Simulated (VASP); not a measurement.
## VASP 6.6.1 run: LuN

INCAR

```
LREAL = .FALSE.
ENCUT = 200
LCHARG = .FALSE.
ISIF = 2
SIGMA = 0.02
NBANDS = 14
MAGMOM = 1 -1
LWAVE = .FALSE.
ISMEAR = -1
PREC = Accurate
GGA = PS
NELM = 120
LASPH = .TRUE.
ISPIN = 2
NSW = 0
EDIFF = 1E-7
IBRION = -1
```

KPOINTS

```
KPOINTS created by Atomic Simulation Environment
0
Gamma
10 10 10
0 0 0
```

POSCAR

```
Lu N
 1.0000000000000000
     0.0000000000000000    2.4347631184999998    2.4347631184999998
     2.4347631184999998    0.0000000000000000    2.4347631184999998
     2.4347631184999998    2.4347631184999998    0.0000000000000000
 Lu  N
   1   1
Cartesian
  0.0000000000000000  0.0000000000000000  0.0000000000000000
  2.4347631184999994  2.4347631184999994  2.4347631184999994
```

The recommended PBE PAW datasets give the neutral cell 14 valence electrons.

Command

```
mpirun -np 1 vasp_std
```

OSZICAR

```
N       E                     dE             d eps       ncg     rms          rms(c)
DAV:   1     0.192089365626E+02    0.19209E+02   -0.42237E+03  4256   0.847E+02
DAV:   2    -0.173621789997E+02   -0.36571E+02   -0.34624E+02  4418   0.329E+02
DAV:   3    -0.180954742077E+02   -0.73330E+00   -0.73271E+00  3702   0.320E+01
DAV:   4    -0.180971721311E+02   -0.16979E-02   -0.16977E-02  3510   0.982E-01
DAV:   5    -0.180972048635E+02   -0.32732E-04   -0.32732E-04  3746   0.120E-01    0.278E+01
DAV:   6    -0.176448266565E+02    0.45238E+00   -0.19965E+00  4016   0.146E+01    0.198E+01
DAV:   7    -0.175875893842E+02    0.57237E-01   -0.13046E-01  4032   0.294E+00    0.969E+00
DAV:   8    -0.175766670170E+02    0.10922E-01   -0.37719E-02  4092   0.282E+00    0.225E+00
DAV:   9    -0.175747587404E+02    0.19083E-02   -0.24883E-03  3934   0.361E-01    0.378E-01
DAV:  10    -0.175745869091E+02    0.17183E-03   -0.33297E-04  4048   0.279E-01    0.170E-01
DAV:  11    -0.175745914675E+02   -0.45584E-05   -0.15283E-04  4036   0.149E-01    0.470E-02
DAV:  12    -0.175745978782E+02   -0.64107E-05   -0.12266E-05  3860   0.281E-02    0.137E-02
DAV:  13    -0.175745980487E+02   -0.17057E-06   -0.70236E-07  4072   0.646E-03    0.630E-03
DAV:  14    -0.175745990385E+02   -0.98973E-06   -0.41530E-07  3600   0.440E-03    0.152E-03
DAV:  15    -0.175745992406E+02   -0.20217E-06   -0.36773E-08  1420   0.195E-03    0.400E-04
DAV:  16    -0.175745992631E+02   -0.22468E-07   -0.98318E-09  1376   0.210E-03
   1 F= -.17574599E+02 E0= -.17574517E+02  d E =-.164787E-03  mag=     0.0000
```

It converged. Results: pressure -69.4 GPa; magnetic moment of the cell 0.00 μB.

On sound settings PBE gives a gap of 0.39 eV on its mesh and a pressure of -11.2 GPa for the intended cell.

The run took about 7.9 s on one core of a shared host (Intel Xeon Platinum 8488C) and held 0.12 GiB at most.
